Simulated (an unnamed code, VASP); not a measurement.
# BeTe: VASP beside the unnamed code

Wanted: the spread between two codes on one cell, functional and k mesh. The cell is taken from a series of runs on this material, whose earlier steps may have relaxed, scaled, displaced or heated it; both programs get it as it stands.

Method: plane waves, with VASP 6.6.1 beside it; PBE0, in the unnamed code.

## Step 1: Starting point

Symmetry: F-43m, No. 216, cubic system. The conventional cell has a = 5.663 Å, b = 5.663 Å, c = 5.663 Å, α = 90.00°, β = 90.00°, γ = 90.00°. Nearest to Be lie 4 Te at 2.45 Å. Te has 4 Be at 2.45 Å nearest. Farther neighbours and most contacts between anions are not listed.

## Step 2: unnamed code: single point, PBE0

The unnamed code runs on its PAW soft_1 files.

A single point takes one fixed geometry, so differences don't come from the geometry; what else differs is listed under the comparison.

input.yaml

```yaml
crystal:
  lattice:
    - [0.0, 2.8314587876, 2.8314587876]
    - [2.8314587876, 0.0, 2.8314587876]
    - [2.8314587876, 2.8314587876, 0.0]
  atoms:
    - { symbol: Be, position: [0.0, 0.0, 0.0] }
    - { symbol: Te, position: [0.75, 0.75, 0.75] }
kpoints:
  mp_grid: { grid: [4, 4, 4] }
  band_path:
    path:
      - [0.0, 0.0, 0.0]
      - [-0.5, -0.5, 0.0]
      - [-0.375, -0.375, 0.25]
      - [-0.375, 0.0, 0.375]
      - [0.0, 0.0, 0.5]
      - [-0.5, -0.25, 0.25]
    npoints: 1
hamiltonian:
  xc: pbe0
  pseudopotentials: { kind: paw, paw: { folder: soft_1 } }
scf:
  occupations: { method: fixed }
  n_extra_bands: 4
output:
  eigenvalues: true
```

Command:

```sh
dft run input.yaml --threads 3 --pin off --max-ram 92160MiB --backend cuda --events-out ev --progress --plain --runs-dir out --devices 1 --max-vram 13GiB
```

Numbers of over 12 decimals in the logs are rounded to 6 here.

The log of the run:

```text
scf.n_extra_bands = 4 over 9 filled bands (N_el = 18.0): the run solves 13 bands
GPUs: using 1 of 1 available (devices: 1).
Engine: dft, x86_64-unknown-linux-gnu
Pseudopotentials: kind: paw
Pseudopotential: Be, paw, valence charge 2, recommended cutoff 420 eV (normal), soft_1/Be.paw
Pseudopotential: Te, paw, valence charge 16, recommended cutoff 420 eV (normal), soft_1/Te.paw
Functional definition: PBE0
  parameter a = 0.25
  parameter kappa = 0.804
  parameter beta = 0.066725
  exchange = (1 - a)*pbe_x(kappa = kappa, mu = beta*pi^2/3) + a*exact_x
  correlation = pbe_c(beta = beta)
davidson cushion auto → on  (no smearing: the cushion is to keep the highest requested band from converging to the state above it; pin scf.eigensolver.cushion to override)
device memory: the entry about to start is reckoned to put 0.8 GiB on a device that reports 56.9 GiB free (of which the cap on the GPU budget leaves the run 13.0 GiB)
GPU FFT provider: cuFFT
GPU libraries: cuBLAS 13.8.2, cuFFT 12.4.0, cuSOLVER 12.3.4
Crystal: 2 atoms, lattice volume = 45.401 Å³
Basis set: ecut = 420 eV, 893 PW (Γ)
Bands: 13, of which v1, the nominal top of the filled ones, is band 9 counted from 1 (8 counted from 0)
Symmetry: 24 space group operations
Space group: F-43m (ITA 216), of the structure as read, at distance tolerance 3.6e-5 Å
k-points: 8 of 64 (time reversal used)
Non-local potential: Be, projectors of the file, l = 0: 2, l = 1: 2, l = 2: 1
Non-local potential: Te, projectors of the file, l = 0: 2, l = 1: 2, l = 2: 2, l = 3: 1
PAW form: soft (Blöchl's): semilocal exchange-correlation on the pseudo side does not see the compensation charge
PAW frozen core: Be, regenerated for the run's functional, and the local potential with it (the file was generated under x = pbe(κ = 0.804, μ = 0.219515), c = pbe(β = 0.066725))
PAW frozen core: Te, regenerated for the run's functional, and the local potential with it (the file was generated under x = pbe(κ = 0.804, μ = 0.219515), c = pbe(β = 0.066725))
PAW one-centre angular grid: Be, 110 points (default); XC on 64 Gauss nodes
PAW one-centre angular grid: Te, 590 points (default); XC on 64 Gauss nodes
Initial density: superposition of atomic densities (chi_scale 0.1, normalization cell, long waves kept (reshape's long-wave potential 0.00 eV rms))
Initial wavefunctions: pseudopotential atomic-orbital guess
GPU buffer pool allocated for 19683 grid points (all kernels)
GPU transforms: local potential and band sums: pruned to the plane-wave sphere, on 25×27×27
Functional: x = pbe(κ = 0.804, μ = 0.219515), c = pbe(β = 0.066725), warm-up for x = 0.75 pbe(κ = 0.804, μ = 0.219515) + 0.25 exact, c = pbe(β = 0.066725)
SCF iter   1: F=—  HF=-7073.569731 eV  |F-HF|=—  |Δ(HF+E_count)|=         —  Δρ=3.13e-2  dr2=5.18e-1  ethr=1.00e-1  ⟨swp⟩=5.9  Hψ=384  notcnv=0
preconditioner: auto → none  [insulator: Δε(μ)=2.011 eV  Ē_g=10.083 eV  n_scr=14 (ndim 8)  ℏωp=15.6 eV  f_vac=0.000]
SCF iter   2: F=—  HF=-7073.464700 eV  |F-HF|=—  |Δ(HF+E_count)|=   1.05e-1  Δρ=1.25e-2  dr2=6.18e-2  ethr=2.88e-3  ⟨swp⟩=3.4  Hψ=278  notcnv=0
iter 3 solved again at ethr=1.89e-5 eV; its pass at ethr=3.44e-4 eV (dr2=3.41e-3 eV) is discarded
SCF iter   3: F=—  HF=-7073.463201 eV  |F-HF|=—  |Δ(HF+E_count)|=   1.50e-3  Δρ=3.11e-3  dr2=3.35e-3  ethr=1.89e-5  ⟨swp⟩=3.1  Hψ=525  notcnv=0
SCF iter   4: F=-7073.463028 eV  HF=-7073.462986 eV  |F-HF|=4.26e-5  |Δ(HF+E_count)|=   2.15e-4  Δρ=8.27e-4  dr2=2.05e-4  ethr=1.86e-5  ⟨swp⟩=3.0  Hψ=285  notcnv=0
SCF 1 stopped early in 4 iterations: F = -7073.463028 eV  dr2 = 2.05e-4
  greatest PAW one-centre occupation: 0.998 electrons in one spin orbital (limit 2), on the Te atom at site 1 (counted from 0), in its partial waves of l = 2
device memory: the entry about to start is reckoned to put 1.5 GiB on a device that reports 52.9 GiB free (of which the cap on the GPU budget leaves the run 13.0 GiB)
GPU FFT provider: cuFFT
GPU libraries: cuBLAS 13.8.2, cuFFT 12.4.0, cuSOLVER 12.3.4
Initial density: handed on by an earlier stage of this run
Initial wavefunctions: those handed on with the density
GPU buffer pool allocated for 19683 grid points (all kernels)
GPU transforms: local potential and band sums: pruned to the plane-wave sphere, on 25×27×27
Functional: x = 0.75 pbe(κ = 0.804, μ = 0.219515) + 0.25 exact, c = pbe(β = 0.066725)
Exchange kernel: α = 0.2500, full range, Wigner–Seitz truncation, v(0) = 7058.9365 eV·Å³, q-mesh 4×4×4, nearest image of the exchange supercell L = 16.02 Å, pair-density grid 15×15×15, without the augmentation charges, whose exchange is taken in its separable form by FFT convolution over the k-point mesh (sized by the pseudopotential files, 24×24×24 at the most), smooth part of the exact exchange by density-matrix convolution in up to 1.15 GiB of GPU memory as planned if the GPU has room (build and FFT work areas not counted)
Frozen-core exchange: fock
SCF iter   1: F=—  HF=-7077.408157 eV  |F-HF|=—  |Δ(HF+E_count)|=         —  Δρ=3.71e-3  dr2=6.35e-3  ethr=1.14e-5  ⟨swp⟩=5.9  Hψ=489  notcnv=0
preconditioner: auto → none  [insulator: Δε(μ)=3.357 eV  Ē_g=12.298 eV  n_scr=14 (ndim 8)  ℏωp=15.6 eV  f_vac=0.010]
SCF iter   2: F=—  HF=-7077.406344 eV  |F-HF|=—  |Δ(HF+E_count)|=   1.81e-3  Δρ=1.27e-3  dr2=7.55e-4  ethr=1.14e-5  ⟨swp⟩=3.0  Hψ=295  notcnv=0
SCF iter   3: F=—  HF=-7077.409850 eV  |F-HF|=—  |Δ(HF+E_count)|=   3.51e-3  Δρ=4.12e-4  dr2=5.06e-5  ethr=2.00e-6  ⟨swp⟩=4.0  Hψ=336  notcnv=0
SCF iter   4: F=—  HF=-7077.409845 eV  |F-HF|=—  |Δ(HF+E_count)|=   4.71e-6  Δρ=3.30e-5  dr2=8.31e-6  ethr=2.11e-7  ⟨swp⟩=3.0  Hψ=270  notcnv=0
SCF iter   5: F=-7077.409903 eV  HF=-7077.409903 eV  |F-HF|=1.58e-7  |Δ(HF+E_count)|=   5.83e-5  Δρ=5.69e-5  dr2=1.07e-6  ethr=3.67e-9  ⟨swp⟩=4.4  Hψ=436  notcnv=0
SCF 2 stopped early in 5 iterations: F = -7077.409903 eV  dr2 = 1.07e-6
hybrid outer 1: dexx = +4.049e-3 eV, tail = 1.71e-5 eV
GPU FFT provider: cuFFT
GPU libraries: cuBLAS 13.8.2, cuFFT 12.4.0, cuSOLVER 12.3.4
GPU buffer pool allocated for 19683 grid points (all kernels)
GPU transforms: local potential and band sums: pruned to the plane-wave sphere, on 25×27×27
Exchange kernel: α = 0.2500, full range, Wigner–Seitz truncation, v(0) = 7058.9365 eV·Å³, q-mesh 4×4×4, nearest image of the exchange supercell L = 16.02 Å, pair-density grid 15×15×15, without the augmentation charges, whose exchange is taken in its separable form by FFT convolution over the k-point mesh (sized by the pseudopotential files, 24×24×24 at the most), smooth part of the exact exchange by density-matrix convolution in up to 1.15 GiB of GPU memory as planned if the GPU has room (build and FFT work areas not counted)
Frozen-core exchange: fock
SCF iter   1: F=—  HF=-7077.409916 eV  |F-HF|=—  |Δ(HF+E_count)|=         —  Δρ=2.88e-5  dr2=4.03e-7  ethr=4.76e-7  ⟨swp⟩=2.9  Hψ=254  notcnv=0
preconditioner: auto → none  [insulator: Δε(μ)=3.387 eV  Ē_g=12.292 eV  n_scr=14 (ndim 8)  ℏωp=15.6 eV  f_vac=0.013]
iter 2 solved again at ethr=1.88e-10 eV; its pass at ethr=2.09e-9 eV (dr2=3.38e-8 eV) is discarded
SCF iter   2: F=-7077.409916 eV  HF=-7077.409916 eV  |F-HF|=1.42e-8  |Δ(HF+E_count)|=   6.32e-9  Δρ=1.12e-5  dr2=5.69e-8  ethr=1.88e-10  ⟨swp⟩=2.1  Hψ=580  notcnv=0
SCF 3 converged in 2 iterations: F = -7077.409916 eV  dr2 = 5.69e-8
hybrid outer 2: dexx = +2.023e-7 eV, tail = 1.38e-7 eV, Δε = 1.23e-3 eV (about 2.13e-4 eV left of the loop's levels)
device memory: the entry about to start is reckoned to put 0.3 GiB on a device that reports 41.5 GiB free (of which the cap on the GPU budget leaves the run 13.0 GiB)
NSCF: frozen V_eff on 6 k-points
hybrid SCF converged: 2 outer / 7 inner (+4 warm-up), last move |dexx| = 2.02e-7 eV, tail = 1.38e-7 eV
Stability not checked: this state was not tested for a lower state beside it, because the functional holds exact exchange (a hybrid, or Hartree-Fock), whose exchange loop this test does not read (fock_operator; see scf.lower_state_search)
Free energy (F): -7077.409916 eV
Frozen-core exchange: fock
Harris-Foulkes:  -7077.409916 eV  (|F-HF|=1.42e-8)
Internal energy: -7077.409916 eV  (E = F + TS)
E sigma→0 (E₀):  -7077.409916 eV
Fermi energy:    6.384917 eV
--- Per-component energies (eV) ---
  E_band       = -313.032418
  E_kinetic    = 191.477935
  E_local      = -1751.060612  (includes V_loc(G=0)·N_el)
  E_nonlocal   = 70.285059
  E_hartree    = 872.260448
  E_xc         = -109.078122
  E_vxc        = -93.619762  (∫ρ·V_xc dr)
  E_exx        = -55.368656  (= α·E_x^exact, valence–valence)
  E_paw        = -4714.907963  (= ΣΔE_a)
  E_vpaw       = -363.893485  (= ΣTr[D̂ρ^β])
  E_aug_tail   = 0.000087  (compensation charges beyond the density's cutoff)
  E_ewald      = -1580.841214
  E_core_change = -0.176877  (= ΣΔE_core)
  E_smearing   = -0.000000  (= −TS)
  E_closure    = -0.000000  (closes the sum)
  Σ components = -7077.409916   (vs F -7077.409916, Δ=0.00e0)
--- Band table (eV; the first three rows and the last of 8) ---
  k-point 0: bands = [... 5 lower, -7.0540, 6.3849, 6.3849, 6.3849, 11.5709, 11.5709, 11.5709, 11.7516]
  k-point 1: bands = [... 5 lower, -6.4417, 2.8054, 5.6804, 5.6804, 11.2176, 12.4939, 12.4939, 15.1477]
  k-point 2: bands = [... 5 lower, -5.5629, 0.3204, 5.1728, 5.1728, 10.9485, 12.5857, 12.5857, 15.9077]
  k-point 7: bands = [... 5 lower, -4.9773, 1.3281, 2.4186, 2.9741, 13.1721, 13.5828, 13.7012, 14.2651]
```

It took 17 s on 1 × NVIDIA H100 80GB HBM3 (shared by up to 6 runs) with 3 threads of AMD EPYC 7R13 (Zen 3), shared host; peak memory 1 GiB.

## Step 3: VASP: single point, PBE0

The same cell, functional and mesh now go to VASP, with its own data sets.

Lines of VASP's logs that name or quote its potential files are left out.

The run reads the wave functions of an earlier VASP run, which isn't shown here.

INCAR

```
SYSTEM = BeTe
PREC = Accurate
ENCUT = 400
EDIFF = 1E-06
NELM = 100
ISMEAR = 0
SIGMA = 0.01
LREAL = .FALSE.
ALGO = Normal
LHFCALC = .TRUE.
AEXX = 0.25
GGA = PE
LASPH = .TRUE.
NBANDS = 10
PRECFOCK = Fast
LORBIT = 11
LWAVE = .FALSE.
LCHARG = .FALSE.
KPAR = 8
ISIF = 2
```

POSCAR

```
BeTe
1.0
    0.0000000000      2.8314587876      2.8314587876
    2.8314587876      0.0000000000      2.8314587876
    2.8314587876      2.8314587876      0.0000000000
Be Te
1 1
Direct
    0.0000000000      0.0000000000      0.0000000000
    0.7500000000      0.7500000000      0.7500000000
```

KPOINTS

```
Automatic mesh
0
Gamma
4 4 4
0 0 0
```

The projector-augmented-wave data sets are Be and Te (PBE family, release 64).

Command:

```sh
mpirun -np 8 vasp_std
```

The log of the run:

```text
[banner, memory and clock lines left out]
running    8 mpi-ranks, on    1 nodes
 distrk:  each k-point on    1 cores,    8 groups
 distr:  one band on    1 cores,    1 groups

 POSCAR found type information on POSCAR BeTe
 POSCAR found :  2 types and       2 ions
|                                                                             |
|           W    W    AA    RRRRR   N    N  II  N    N   GGGG   !!!           |
|           W    W   A  A   R    R  NN   N  II  NN   N  G    G  !!!           |
|           W    W  A    A  R    R  N N  N  II  N N  N  G       !!!           |
|           W WW W  AAAAAA  RRRRR   N  N N  II  N  N N  G  GGG   !            |
|           WW  WW  A    A  R   R   N   NN  II  N   NN  G    G                |
|           W    W  A    A  R    R  N    N  II  N    N   GGGG   !!!           |
|                                                                             |
|     For optimal performance we recommend to set                             |
|       NCORE = 2 up to number-of-cores-per-socket                            |
|     NCORE specifies how many cores store one orbital (NPAR=cpu/NCORE).      |
|     This setting can greatly improve the performance of VASP for DFT.       |
|     The default, NCORE=1 might be grossly inefficient on modern             |
|     multi-core architectures or massively parallel machines. Do your        |
|     Unfortunately you need to use the default for GW and RPA                |
|     calculations (for HF NCORE is supported but not extensively tested      |
|     yet).                                                                   |
|                                                                             |

 LDA part: xc-table for (Slater+PW92), standard interpolation
 found WAVECAR, reading the header
 POSCAR, INCAR and KPOINTS ok, starting setup
 FFT: planning ... GRIDC
 FFT: planning ... GRID_SOFT
 FFT: planning ... GRID
 reading WAVECAR
 the WAVECAR file was read successfully
 initial charge from wavefunction
 entering main loop
       N       E                     dE             d eps       ncg     rms          rms(c)
DAV:   1    -0.929202468178E+01   -0.92920E+01   -0.10698E+00   162   0.719E+00    0.103E+01
DAV:   2    -0.929793478288E+01   -0.59101E-02   -0.14760E-02   170   0.111E+00    0.672E+00
DAV:   3    -0.929740766564E+01    0.52712E-03   -0.68582E-04   186   0.156E-01    0.410E+00
DAV:   4    -0.929726522907E+01    0.14244E-03   -0.28189E-04   194   0.820E-02    0.246E+00
DAV:   5    -0.929723956338E+01    0.25666E-04   -0.72229E-05   184   0.405E-02    0.147E+00
DAV:   6    -0.929723495895E+01    0.46044E-05   -0.13513E-05   190   0.187E-02    0.884E-01
DAV:   7    -0.929723530068E+01   -0.34172E-06   -0.31280E-06   188   0.972E-03
   1 F= -.92972353E+01 E0= -.92972353E+01  d E =-.162178E-38
```

From OUTCAR (step 3):

```text
ion  position               nearest neighbor table
   1  0.000  0.000  0.000-   2 2.45   2 2.45   2 2.45   2 2.45
   2  0.750  0.750  0.750-   1 2.45   1 2.45   1 2.45   1 2.45

  LATTYP: Found a face centered cubic cell.
 ALAT       =     5.6629175752

 Subroutine GETGRP returns: Found 24 space group operations
 (whereof 24 operations were pure point group operations)

The static configuration has the point symmetry T_d .

 Found      8 irreducible k-points:

   k-points           NKPTS =      8   k-points in BZ     NKDIM =     64   number of bands    NBANDS=     10

   dimension x,y,z NGX =    28 NGY =   28 NGZ =   28
   dimension x,y,z NGXF=    56 NGYF=   56 NGZF=   56

   ENCUT  =  400.0 eV  29.40 Ry    5.42 a.u.   6.53  6.53  6.53*2*pi/ulx,y,z

   NELECT =       8.0000    total number of electrons

 k-points in reciprocal lattice and weights: Automatic mesh
   0.00000000  0.00000000  0.00000000       0.016
   0.25000000  0.00000000  0.00000000       0.125
   0.50000000  0.00000000  0.00000000       0.062
   0.25000000  0.25000000  0.00000000       0.094
   0.50000000  0.25000000  0.00000000       0.375
  -0.25000000  0.25000000  0.00000000       0.188
   0.50000000  0.50000000  0.00000000       0.047
  -0.25000000  0.50000000  0.25000000       0.094

  exchange ACFDT corr.  =         0.00000000  see jH, gK, PRB 81, 115126

 average (electrostatic) potential at core
       1 -32.7702       2 -84.6809

 E-fermi :   4.1586

 k-point     1 :       0.0000    0.0000    0.0000
  band No.  band energies     occupation
      1      -9.3044      2.00000
      2       4.0685      2.00000
      3       4.0685      2.00000
      4       4.0685      2.00000
      5       9.2914      0.00000
      6       9.2995      0.00000
      7       9.2995      0.00000
      8       9.2995      0.00000
      9      14.1488      0.00000
    ...

 k-point     2 :       0.2500    0.0000    0.0000
  band No.  band energies     occupation
      1      -8.6966      2.00000
      2       0.4945      2.00000
      3       3.3658      2.00000
      4       3.3658      2.00000
      5       8.8743      0.00000
      6      10.2136      0.00000
      7      10.2136      0.00000
      8      12.8110      0.00000
      9      14.8486      0.00000
    ...

 k-point     3 :       0.5000    0.0000    0.0000
  band No.  band energies     occupation
      1      -7.8255      2.00000
      2      -1.9747      2.00000
      3       2.8633      2.00000
      4       2.8633      2.00000
      5       8.6038      0.00000
      6      10.3003      0.00000
      7      10.3003      0.00000
      8      13.6503      0.00000
      9      16.8547      0.00000
    ...

  Total       -0.2394264     -0.2394264     -0.2394264     -0.0000000     -0.0000000      0.0000000
  in kB       -8.4493209     -8.4493209     -8.4493209     -0.0000000     -0.0000000      0.0000000
  external PRESSURE =      -8.4493209 kB  Pullay stress =       0.0000000 kB

  energy-cutoff  :      400.00
  volume of cell :       45.40
      direct lattice vectors                 reciprocal lattice vectors
     0.000000000  2.831458788  2.831458788    -0.176587419  0.176587419  0.176587419
     2.831458788  0.000000000  2.831458788     0.176587419 -0.176587419  0.176587419
     2.831458788  2.831458788  0.000000000     0.176587419  0.176587419 -0.176587419

 POSITION                                       TOTAL-FORCE (eV/Angst)
 -----------------------------------------------------------------------------------
      0.00000      0.00000      0.00000         0.000000      0.000000      0.000000
      4.24719      4.24719      4.24719        -0.000000     -0.000000     -0.000000
 -----------------------------------------------------------------------------------
    total drift:                                0.000001     -0.000001      0.000001

  FREE ENERGIE OF THE ION-ELECTRON SYSTEM (eV)
  ---------------------------------------------------
  free  energy   TOTEN  =        -9.2972353007 eV

  energy  without entropy=       -9.2972353007  energy(sigma->0) =       -9.29723530

 total charge
# of ion       s       p       d       tot
------------------------------------------
    1        0.358   0.556   0.000   0.914
    2        1.290   2.313   0.031   3.634
--------------------------------------------------
tot          1.648   2.869   0.031   4.548

[... 3 further parts left out ...]
```

The k-mesh is coarse for unscreened exact exchange, which converges slowly with it.

## Step 4: Differences

Known differences besides the potentials themselves: exact exchange at q = 0 is treated differently, which shows on coarse meshes; VASP keeps PBE cores, the unnamed code makes them for the functional; fixed occupations in the unnamed code, narrow Gaussian smearing in VASP; the data sets hold 18 valence electrons in the unnamed code (on its PAW soft_1 files) and 8 in VASP; the cutoff is 420 eV in the unnamed code and 400 eV in VASP; VASP takes a coarser grid for exact exchange (PRECFOCK = Fast). Total energies have different zeros and are not compared.

Compared:

| quantity | unnamed code | VASP | difference |
| --- | --- | --- | --- |
| gap on the k mesh (eV) | 3.386 | 3.407 | -0.021 |

A gap on the mesh is an upper bound, since the band edges may lie between its points.

## Step 5: What came out

```yaml
difference_in_gap_on_the_k_mesh_single_point_pbe0: -0.021 eV
```

In words: The difference in gap on the k mesh is -0.021 eV (single point, PBE0), within the 0.08 eV picked in this series as the mark of a large difference. The data sets hold unlike numbers of valence electrons (18 in the unnamed code and 8 in VASP), so part of the differences may come from the potentials. Such differences can come from data sets, numerical settings and the points named under the comparisons, not from the functional's error against experiment.

[Lines on the potential files, build, host, timing and source positions are cut from VASP's logs without a mark.]

[Logs are printed without paths, hosts, clocks, repeated set-up lines and the standing remarks that a program may print on its own settings, such as how far it seeks lower states.]

[Hosts, paths, dates, database ids (printed as entryN), source tags and the programs' standing remarks are cut or masked in the printed files.]

[VASP runs that did not converge can be left out without a line of their own.]
